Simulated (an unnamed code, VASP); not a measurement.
**KBr: VASP beside the unnamed code**

Wanted: the spread between two codes on one cell, functional and k mesh. The cell is taken from a series of VASP runs on this material, whose earlier steps may have relaxed, scaled or displaced it; both programs get it as it stands.

Main program and level: unnamed code; plane waves, with VASP 6.6.1 beside it; single point at LDA, band structure at LDA, spin-orbit coupling and single point at LDA, spin-orbit coupling.

### 1. Starting point

Symmetry: Pm-3m, No. 221, cubic system. Conventional cell: a = 4.043 Å, b = 4.043 Å, c = 4.043 Å, α = 90.00°, β = 90.00°, γ = 90.00°. Nearest to K lie 8 Br at 3.50 Å. Nearest to Br lie 8 K at 3.50 Å. Farther neighbours and most contacts between anions are not listed.

### 2. The unnamed code: single point, LDA

The unnamed code runs on its default PAW (the set named soft_2) files.

With cell and atoms fixed, the geometry can't cause a difference; cores, projectors, grids and the points listed under the comparison can.

input.yaml reads:

```yaml
crystal:
  lattice:
    - [4.043499, 0.0, 0.0]
    - [0.0, 4.043499, 0.0]
    - [0.0, 0.0, 4.043499]
  atoms:
    - { symbol: K, position: [0.0, 0.0, 0.0] }
    - { symbol: Br, position: [0.5, 0.5, 0.5] }
hamiltonian:
  xc: lda
  pseudopotentials: { kind: paw }
kpoints:
  mp_grid: { grid: [8, 8, 8] }
scf:
  occupations: { method: gaussian, width: 0.02 }
  n_extra_bands: 4
output:
  forces: true
  stress: true
  eigenvalues: true
```

On the command line:

```bash
> dft run input.yaml --threads 2 --pin off --max-ram 4608MiB --backend cpu --events-out ev --progress --plain --runs-dir out
```

Numbers of over 12 decimals in the logs are rounded to 6 here.

The program printed:

```text
scf.n_extra_bands = 4 over 8 filled bands (N_el = 16.0): the run solves 12 bands
Engine: dft, aarch64-unknown-linux-gnu
Pseudopotentials: kind: paw
Pseudopotential: K, paw, valence charge 9, recommended cutoff 420 eV (normal), K.paw
Pseudopotential: Br, paw, valence charge 7, recommended cutoff 420 eV (normal), Br.paw
Functional definition: SPW92
  exchange = slater_x
  correlation = pw_c
Crystal: 2 atoms, lattice volume = 66.111 Å³
Basis set: ecut = 420 eV, 1309 PW (Γ)
Bands: 12, of which v1, the nominal top of the filled ones, is band 8 counted from 1 (7 counted from 0)
Symmetry: 48 space group operations
Space group: Pm-3m (ITA 221), of the structure as read, at distance tolerance 4.0e-5 Å
k-points: 35 of 512
Non-local potential: K, projectors of the file, l = 0: 3, l = 1: 2, l = 2: 2
Non-local potential: Br, projectors of the file, l = 0: 2, l = 1: 2, l = 2: 2
PAW form: soft (Blöchl's): semilocal exchange-correlation on the pseudo side does not see the compensation charge
PAW frozen core: K, regenerated for the run's functional, and the local potential with it (the file was generated under x = pbe(κ = 0.804, μ = 0.219515), c = pbe(β = 0.066725))
PAW frozen core: Br, regenerated for the run's functional, and the local potential with it (the file was generated under x = pbe(κ = 0.804, μ = 0.219515), c = pbe(β = 0.066725))
PAW one-centre angular grid: K, 110 points (default); XC on 64 Gauss nodes
PAW one-centre angular grid: Br, 110 points (default); XC on 64 Gauss nodes
Initial density: superposition of atomic densities (neutral atoms: chi_scale 0, normalization atom), corrected by the library's trained network
Initial wavefunctions: pseudopotential atomic-orbital guess
Functional: x = slater, c = lda
SCF iter   1: F=—  HF=-4193.484881 eV  |F-HF|=—  |Δ(HF+E_count)|=         —  Δρ=4.91e-3  dr2=1.11e-2  ethr=1.77e-3  ⟨swp⟩=7.3  Hψ=2996  notcnv=0
preconditioner: auto → none  [insulator: Δε(μ)=3.420 eV  Ē_g=14.353 eV  σ=0.020 eV  W_gap=1.00  n_scr=6 (ndim 8)  ℏωp=17.1 eV  f_vac=0.009  D(μ)=0.00/eV (n_scr^D=0)  ε∞_Penn≈2.4]
SCF iter   2: F=—  HF=-4193.481921 eV  |F-HF|=—  |Δ(HF+E_count)|=   2.96e-3  Δρ=2.41e-3  dr2=1.80e-3  ethr=6.92e-5  ⟨swp⟩=2.7  Hψ=989  notcnv=0
SCF iter   3: F=—  HF=-4193.481506 eV  |F-HF|=—  |Δ(HF+E_count)|=   4.15e-4  Δρ=3.26e-4  dr2=7.94e-5  ethr=1.12e-5  ⟨swp⟩=1.1  Hψ=434  notcnv=0
SCF iter   4: F=—  HF=-4193.481487 eV  |F-HF|=—  |Δ(HF+E_count)|=   1.87e-5  Δρ=4.78e-5  dr2=1.36e-6  ethr=4.96e-7  ⟨swp⟩=2.0  Hψ=548  notcnv=0
iter 5 did not close the SCF: its close was put off for the readings that it lacked (scf_convergence_deferred on its scf_iter line)
SCF iter   5: F=-4193.481487 eV  HF=-4193.481487 eV  |F-HF|=3.23e-9  |Δ(HF+E_count)|=   3.65e-7  Δρ=1.62e-5  dr2=3.77e-8  ethr=8.47e-9  ⟨swp⟩=2.1  Hψ=672  notcnv=0
SCF iter   6: F=-4193.481487 eV  HF=-4193.481487 eV  |F-HF|=9.19e-10  |Δ(HF+E_count)|=   5.71e-9  Δρ=2.05e-6  dr2=1.61e-9  ethr=2.35e-10  ⟨swp⟩=3.1  Hψ=1674  notcnv=0
SCF 1 converged in 6 iterations: F = -4193.481487 eV  dr2 = 1.61e-9
  greatest PAW one-centre occupation: 0.985 electrons in one spin orbital (limit 2), on the K atom at site 0 (counted from 0), in its partial waves of l = 0
SCF converged after 6 iterations
Free energy (F): -4193.481487 eV
Harris-Foulkes:  -4193.481487 eV  (|F-HF|=9.19e-10)
Internal energy: -4193.481487 eV  (E = F + TS)
E sigma→0 (E₀):  -4193.481487 eV
Fermi energy:    3.744486 eV
--- Per-component energies (eV) ---
  E_band       = -127.410110
  E_kinetic    = 387.104016
  E_local      = -776.971479  (includes V_loc(G=0)·N_el)
  E_nonlocal   = 86.912090
  E_hartree    = 243.338525
  E_xc         = -394.387896
  E_vxc        = -268.627918  (∫ρ·V_xc dr)
  E_paw        = -2903.253649  (= ΣΔE_a)
  E_vpaw       = -42.504110  (= ΣTr[D̂ρ^β])
  E_aug_tail   = -0.000003  (compensation charges beyond the density's cutoff)
  E_ewald      = -836.687102
  E_core_change = 0.464011  (= ΣΔE_core)
  E_smearing   = -0.000000  (= −TS)
  E_closure    = -0.000000  (closes the sum)
  Σ components = -4193.481487   (vs F -4193.481487, Δ=0.00e0)
--- Forces (eV/Å), atoms counted from 1 ---
  atom   1  K     -0.00000000     0.00000000    -0.00000000
  atom   2  Br    -0.00000000     0.00000000     0.00000000
  max |Σ_I F_I| component: 4.11e-31 eV/Å
--- Stress (GPa, compression-positive) ---
       -2.642699      -0.000000       0.000000
       -0.000000      -2.642699       0.000000
        0.000000       0.000000      -2.642699
  P = ⅓ Tr σ = -2.6427 GPa (-26.427 kbar)
--- Band table (eV; the first three rows and the last of 35) ---
  k-point 0: bands = [... 4 lower, -9.9316, 1.7399, 1.7399, 1.7399, 5.4806, 7.5996, 7.5996, 11.4862]
  k-point 1: bands = [... 4 lower, -9.9112, 1.3835, 1.7437, 1.7437, 5.8728, 7.7188, 7.9260, 11.4300]
  k-point 2: bands = [... 4 lower, -9.8602, 0.7130, 1.7526, 1.7526, 6.7027, 8.0643, 8.7037, 11.3501]
  k-point 34: bands = [... 4 lower, -10.0489, 0.5460, 0.5460, 0.5460, 9.1133, 9.1133, 9.1133, 11.1776]
```

Wall time 0.99 s (2 threads of Arm Neoverse V1, shared host); peak memory 0.3 GiB.

Reading the cycles: dr2 is the Hartree energy of the density residual (eV), the measure of convergence; HF is the Harris–Foulkes estimate of the energy, which meets the free energy F at convergence.

The run ends at a pressure of -2.64 GPa.

### 3. VASP: single point, LDA

The same cell, functional (in two slightly different forms), mesh and smearing now go to VASP, with its own data sets and cutoff.

Lines of VASP's logs that name or quote its potential files are left out.

INCAR reads:

```
SYSTEM = KBr
PREC = Accurate
ENCUT = 400
EDIFF = 1E-08
NELM = 100
ISMEAR = 0
SIGMA = 0.02
LREAL = .FALSE.
ALGO = Normal
GGA = CA
NBANDS = 14
LORBIT = 11
LWAVE = .FALSE.
LCHARG = .FALSE.
KPAR = 4
```

POSCAR reads:

```
KBr
1.0
    4.0434990000      0.0000000000      0.0000000000
    0.0000000000      4.0434990000      0.0000000000
    0.0000000000      0.0000000000      4.0434990000
K Br
1 1
Direct
    0.0000000000      0.0000000000      0.0000000000
    0.5000000000      0.5000000000      0.5000000000
```

KPOINTS reads:

```
Automatic mesh
0
Gamma
8 8 8
0 0 0
```

KPOINTS_OPT reads:

```
points round the band edges
26
Reciprocal
  0.5000000000   0.5000000000   0.0000000000 1
  0.0000000000   0.0000000000   0.0000000000 1
  0.4948516572   0.5000000000   0.0000000000 1
  0.5051483428   0.5000000000   0.0000000000 1
  0.5000000000   0.4948516572   0.0000000000 1
  0.5000000000   0.5051483428   0.0000000000 1
  0.5000000000   0.5000000000  -0.0051483428 1
  0.5000000000   0.5000000000   0.0051483428 1
  0.4806937144   0.5000000000   0.0000000000 1
  0.5193062856   0.5000000000   0.0000000000 1
  0.5000000000   0.4806937144   0.0000000000 1
  0.5000000000   0.5193062856   0.0000000000 1
  0.5000000000   0.5000000000  -0.0193062856 1
  0.5000000000   0.5000000000   0.0193062856 1
 -0.0051483428   0.0000000000   0.0000000000 1
  0.0051483428   0.0000000000   0.0000000000 1
  0.0000000000  -0.0051483428   0.0000000000 1
  0.0000000000   0.0051483428   0.0000000000 1
  0.0000000000   0.0000000000  -0.0051483428 1
  0.0000000000   0.0000000000   0.0051483428 1
 -0.0193062856   0.0000000000   0.0000000000 1
  0.0193062856   0.0000000000   0.0000000000 1
  0.0000000000  -0.0193062856   0.0000000000 1
  0.0000000000   0.0193062856   0.0000000000 1
  0.0000000000   0.0000000000  -0.0193062856 1
  0.0000000000   0.0000000000   0.0193062856 1
```

Potentials, in the order of the species: K_sv and Br (LDA family, release 64).

On the command line:

```bash
> mpirun -np 4 vasp_std
```

The program printed:

```text
[banner, memory and clock lines left out]
running    4 mpi-ranks, on    1 nodes
 distrk:  each k-point on    1 cores,    4 groups
 distr:  one band on    1 cores,    1 groups

 POSCAR found type information on POSCAR K Br
 POSCAR found :  2 types and       2 ions
 LDA part: xc-table for (Slater(with rela. corr.)+CA(PZ))
 , standard interpolation
 POSCAR, INCAR and KPOINTS ok, starting setup
 FFT: planning ... GRIDC
 FFT: planning ... GRID_SOFT
 FFT: planning ... GRID
 WAVECAR not read
 entering main loop
       N       E                     dE             d eps       ncg     rms          rms(c)
DAV:   1     0.837673021102E+02    0.83767E+02   -0.59850E+03   980   0.830E+02
DAV:   2    -0.191520734392E+01   -0.85683E+02   -0.79921E+02  1260   0.230E+02
DAV:   3    -0.672224660875E+01   -0.48070E+01   -0.47837E+01  1364   0.463E+01
DAV:   4    -0.689205133121E+01   -0.16980E+00   -0.16976E+00  1458   0.839E+00
DAV:   5    -0.689353042273E+01   -0.14791E-02   -0.14791E-02  1334   0.839E-01    0.271E+00
DAV:   6    -0.672185813958E+01    0.17167E+00   -0.14158E-01  1196   0.235E+00    0.206E+00
DAV:   7    -0.668672121586E+01    0.35137E-01   -0.63614E-02  1214   0.172E+00    0.104E+00
DAV:   8    -0.668454654621E+01    0.21747E-02   -0.12082E-02  1374   0.806E-01    0.126E-01
DAV:   9    -0.668445813026E+01    0.88416E-04   -0.58487E-04  1358   0.166E-01    0.625E-02
DAV:  10    -0.668448160791E+01   -0.23478E-04   -0.91430E-05  1156   0.834E-02    0.149E-02
DAV:  11    -0.668448032705E+01    0.12809E-05   -0.32597E-06  1362   0.117E-02    0.806E-03
DAV:  12    -0.668447996472E+01    0.36233E-06   -0.23639E-06  1142   0.112E-02    0.126E-03
DAV:  13    -0.668447998761E+01   -0.22887E-07   -0.69016E-08  1228   0.256E-03    0.932E-04
DAV:  14    -0.668447998739E+01    0.21328E-09   -0.15914E-08  1054   0.756E-04
   1 F= -.66844800E+01 E0= -.66844800E+01  d E =-.880695E-14
 Start KPOINTS_OPT (optional k-point list driver)
k-point batch [1-26\26]
       N       E                     dE             ncg
DAV:   1    -0.150177428954E+04   -0.82239E+04      728
DAV:   2    -0.385952738731E+04   -0.23578E+04      944
DAV:   3    -0.398737063292E+04   -0.12784E+03      970
DAV:   4    -0.399175026281E+04   -0.43796E+01     1094
DAV:   5    -0.399179768913E+04   -0.47426E-01      982
DAV:   6    -0.399179937937E+04   -0.16902E-02     1076
DAV:   7    -0.399179938779E+04   -0.84141E-05     1002
DAV:   8    -0.399179938793E+04   -0.14311E-06     1044
DAV:   9    -0.399179938794E+04   -0.48581E-08      748
```

Parts of OUTCAR (step 3):

```text
ion  position               nearest neighbor table
   1  0.000  0.000  0.000-
   2  0.500  0.500  0.500-

  LATTYP: Found a simple cubic cell.
 ALAT       =     4.0434990000

 Subroutine GETGRP returns: Found 48 space group operations
 (whereof 48 operations were pure point group operations)

The static configuration has the point symmetry O_h .

 Found     35 irreducible k-points:

   k-points           NKPTS =     35   k-points in BZ     NKDIM =     35   number of bands    NBANDS=     14

   dimension x,y,z NGX =    28 NGY =   28 NGZ =   28
   dimension x,y,z NGXF=    56 NGYF=   56 NGZF=   56

   ENCUT  =  400.0 eV  29.40 Ry    5.42 a.u.   6.59  6.59  6.59*2*pi/ulx,y,z

   NELECT =      16.0000    total number of electrons

 k-points in reciprocal lattice and weights: Automatic mesh
   0.00000000  0.00000000  0.00000000       0.002
   0.12500000  0.00000000  0.00000000       0.012
   0.25000000  0.00000000  0.00000000       0.012
   0.37500000  0.00000000  0.00000000       0.012
   0.50000000  0.00000000  0.00000000       0.006
   0.12500000  0.12500000  0.00000000       0.023
   0.25000000  0.12500000  0.00000000       0.047
   0.37500000  0.12500000  0.00000000       0.047
   0.50000000  0.12500000  0.00000000       0.023
[...]
0.50000000  0.50000000  0.37500000       0.012
   0.50000000  0.50000000  0.50000000       0.002

 average (electrostatic) potential at core
       1 -36.1790       2 -70.3659

 E-fermi :  -0.8320

 k-point     1 :       0.0000    0.0000    0.0000
  band No.  band energies     occupation
    ...
      4     -12.8581      2.00000
      5     -12.8581      2.00000
      6      -1.1964      2.00000
      7      -1.1964      2.00000
      8      -1.1964      2.00000
      9       2.5543      0.00000
     10       4.6530      0.00000
     11       4.6530      0.00000
     12       8.5824      0.00000
     13       8.5824      0.00000
    ...

 k-point     2 :       0.1250    0.0000    0.0000
  band No.  band energies     occupation
    ...
      4     -12.8550      2.00000
      5     -12.8358      2.00000
      6      -1.5531      2.00000
      7      -1.1926      2.00000
      8      -1.1926      2.00000
      9       2.9461      0.00000
     10       4.7724      0.00000
     11       4.9806      0.00000
     12       8.5242      0.00000
     13       8.5242      0.00000
    ...

 k-point     3 :       0.2500    0.0000    0.0000
  band No.  band energies     occupation
    ...
      4     -12.8477      2.00000
      5     -12.7809      2.00000
      6      -2.2246      2.00000
      7      -1.1836      2.00000
      8      -1.1836      2.00000
      9       3.7753      0.00000
     10       5.1186      0.00000
     11       5.7628      0.00000
     12       8.4418      0.00000
     13       8.4418      0.00000
    ...

  Total       -1.0832830     -1.0832830     -1.0832830     -0.0000000     -0.0000000     -0.0000000
  in kB      -26.2530928    -26.2530928    -26.2530928     -0.0000000     -0.0000000     -0.0000000
  external PRESSURE =     -26.2530928 kB  Pullay stress =       0.0000000 kB

  energy-cutoff  :      400.00
  volume of cell :       66.11
      direct lattice vectors                 reciprocal lattice vectors
     4.043499000  0.000000000  0.000000000     0.247310559  0.000000000  0.000000000
     0.000000000  4.043499000  0.000000000     0.000000000  0.247310559  0.000000000
     0.000000000  0.000000000  4.043499000     0.000000000  0.000000000  0.247310559

 POSITION                                       TOTAL-FORCE (eV/Angst)
 -----------------------------------------------------------------------------------
      0.00000      0.00000      0.00000         0.000000      0.000000      0.000000
      2.02175      2.02175      2.02175         0.000000      0.000000      0.000000
 -----------------------------------------------------------------------------------
    total drift:                               -0.000000      0.000000      0.000000

  FREE ENERGIE OF THE ION-ELECTRON SYSTEM (eV)
  ---------------------------------------------------
  free  energy   TOTEN  =        -6.6844799874 eV

  energy  without entropy=       -6.6844799874  energy(sigma->0) =       -6.68447999

 total charge
# of ion       s       p       d       tot
------------------------------------------
    1        1.953   5.553   0.021   7.527
    2        1.603   3.258   0.002   4.862
--------------------------------------------------
tot          3.556   8.810   0.023  12.389

[... 3 further parts left out ...]
```

The run ends at a pressure of -2.63 GPa.

### 4. Comparison

Known differences besides the potentials themselves: the two LDA forms differ slightly; the cutoff is 420 eV in the unnamed code and 400 eV in VASP; VASP's log shows a relativistic correction to its local exchange, the unnamed code's none. Total energies have different zeros and are not compared.

Compared:

| quantity | unnamed code | VASP | difference |
| --- | --- | --- | --- |
| pressure (GPa) | -2.64 | -2.63 | -0.02 |
| gap on the k mesh (eV) | 3.472 | 3.482 | -0.009 |

A gap on the mesh is an upper bound, since the band edges may lie between its points. The unnamed code's pressure holds a Pulay correction of 0.02 GPa; VASP's holds none.

### 5. What the set-up changes

Further runs change the set-up of one program: the unnamed code's method, potentials or start, or VASP's data sets, cutoff or form of LDA. The table gives the unnamed code less VASP for each quantity, since a change that brings one quantity closer may part another.

| run | pressure (GPa) | gap on the k mesh (eV) |
| --- | --- | --- |
| as above | -0.017 | -0.0093 |
| unnamed code's all-electron LAPW method | -0.018 | -0.0089 |

The further unnamed-code run took 3.8 s on 2 threads of Arm Neoverse V1, shared host.

### 6. VASP: band structure, LDA, spin-orbit coupling

Levels along a path test the potential and the projectors away from the mesh points.

INCAR reads:

```
SYSTEM = KBr
PREC = Accurate
ENCUT = 400
EDIFF = 1E-06
NELM = 100
ISMEAR = 0
SIGMA = 0.02
LREAL = .FALSE.
ALGO = Normal
GGA = CA
LNONCOLLINEAR = .TRUE.
MAGMOM = 0 0 0 0 0 0
NBANDS = 28
GGA_COMPAT = .FALSE.
LASPH = .TRUE.
LSORBIT = .TRUE.
LORBIT = 11
LWAVE = .FALSE.
LCHARG = .FALSE.
KPAR = 4
ISIF = 2
```

POSCAR is that of step 3.

KPOINTS is that of step 3.

KPOINTS_OPT reads:

```
Line mode
16
Line-mode
Reciprocal
  0.00000000   0.00000000   0.00000000 GAMMA
  0.00000000   0.50000000   0.00000000 X

  0.00000000   0.50000000   0.00000000 X
  0.50000000   0.50000000   0.00000000 M

  0.50000000   0.50000000   0.00000000 M
  0.00000000   0.00000000   0.00000000 GAMMA

  0.00000000   0.00000000   0.00000000 GAMMA
  0.50000000   0.50000000   0.50000000 R

  0.50000000   0.50000000   0.50000000 R
  0.00000000   0.50000000   0.00000000 X

  0.50000000   0.50000000   0.00000000 M
  0.50000000   0.50000000   0.50000000 R
```

On the command line:

```bash
> mpirun -np 4 vasp_ncl
```

The program printed:

```text
[... set-up lines as in an earlier step ...]
 entering main loop
       N       E                     dE             d eps       ncg     rms          rms(c)
DAV:   1     0.963712238819E+02    0.96371E+02   -0.59544E+03  1960   0.828E+02
DAV:   2     0.759376904144E+00   -0.95612E+02   -0.90338E+02  2400   0.251E+02
DAV:   3    -0.673721942220E+01   -0.74966E+01   -0.74537E+01  3172   0.587E+01
DAV:   4    -0.692164311474E+01   -0.18442E+00   -0.18387E+00  2780   0.867E+00
[...]
DAV:  10    -0.671639693031E+01    0.27803E-04   -0.19616E-04  2636   0.104E-01    0.446E-02
DAV:  11    -0.671641177380E+01   -0.14843E-04   -0.47838E-05  2428   0.561E-02    0.124E-02
DAV:  12    -0.671641180350E+01   -0.29695E-07   -0.11473E-06  2652   0.754E-03
   1 F= -.67164118E+01 E0= -.67164118E+01  d E =-.138960E-17  mag=    -0.0000    -0.0000    -0.0000
 Start KPOINTS_OPT (optional k-point list driver)
k-point batch [1-35\96]
       N       E                     dE             ncg
DAV:   1    -0.234169352562E+04   -0.11453E+05     1960
DAV:   2    -0.577627911783E+04   -0.34346E+04     2288
DAV:   3    -0.605104485078E+04   -0.27477E+03     3228
DAV:   4    -0.605868740956E+04   -0.76426E+01     2792
DAV:   5    -0.605884930858E+04   -0.16190E+00     2892
DAV:   6    -0.605885195681E+04   -0.26482E-02     2792
DAV:   7    -0.605885201154E+04   -0.54732E-04     2840
DAV:   8    -0.605885201246E+04   -0.91789E-06     2088
[...]
k-point batch [71-96\96]
       N       E                     dE             ncg
DAV:   1     0.259841115135E+04   -0.13437E+05     1456
DAV:   2     0.299964933216E+03   -0.22984E+04     1768
DAV:   3     0.118173474709E+03   -0.18179E+03     2416
DAV:   4     0.114006467215E+03   -0.41670E+01     2048
DAV:   5     0.113908216091E+03   -0.98251E-01     2128
DAV:   6     0.113906059841E+03   -0.21562E-02     2128
DAV:   7     0.113905988776E+03   -0.71065E-04     2108
DAV:   8     0.113905988234E+03   -0.54229E-06     1500
```

Parts of OUTCAR (step 6):

```text
  Total       -1.0859938     -1.0859938     -1.0859938     -0.0000000     -0.0000000      0.0000000
  in kB      -26.3187889    -26.3187889    -26.3187889     -0.0000000     -0.0000000      0.0000000
  external PRESSURE =     -26.3187889 kB  Pullay stress =       0.0000000 kB

  FREE ENERGIE OF THE ION-ELECTRON SYSTEM (eV)
  ---------------------------------------------------
  free  energy   TOTEN  =        -6.7164118035 eV

  energy  without entropy=       -6.7164118035  energy(sigma->0) =       -6.71641180

 magnetization (x)
# of ion       s       p       d       tot
------------------------------------------
    1        0.000  -0.000   0.000   0.000
    2       -0.000   0.000  -0.000  -0.000
--------------------------------------------------
tot          0.000  -0.000   0.000   0.000

 magnetization (y)
# of ion       s       p       d       tot
------------------------------------------
    1        0.000   0.000  -0.000   0.000
    2        0.000   0.000   0.000   0.000
--------------------------------------------------
tot          0.000   0.000  -0.000   0.000

 magnetization (z)
# of ion       s       p       d       tot
------------------------------------------
    1        0.000   0.000   0.000   0.000
    2        0.000   0.000   0.000   0.000
--------------------------------------------------
tot          0.000   0.000   0.000   0.000

[... 2 parts as in an earlier step ...]

[... 2 further parts left out ...]
[key lines of the parts left out:]
E-fermi :  -0.7916
```

The run ends at a pressure of -2.63 GPa.

(Part 1 of 2 ends here.)

[Lines on the potential files, build, host, timing and source positions are cut from VASP's logs without a mark.]

[Logs are printed without paths, hosts, clocks, repeated set-up lines and the standing remarks that a program may print on its own settings, such as how far it seeks lower states.]

[Hosts, paths, dates, database ids (printed as entryN), source tags and the programs' standing remarks are cut or masked in the printed files.]
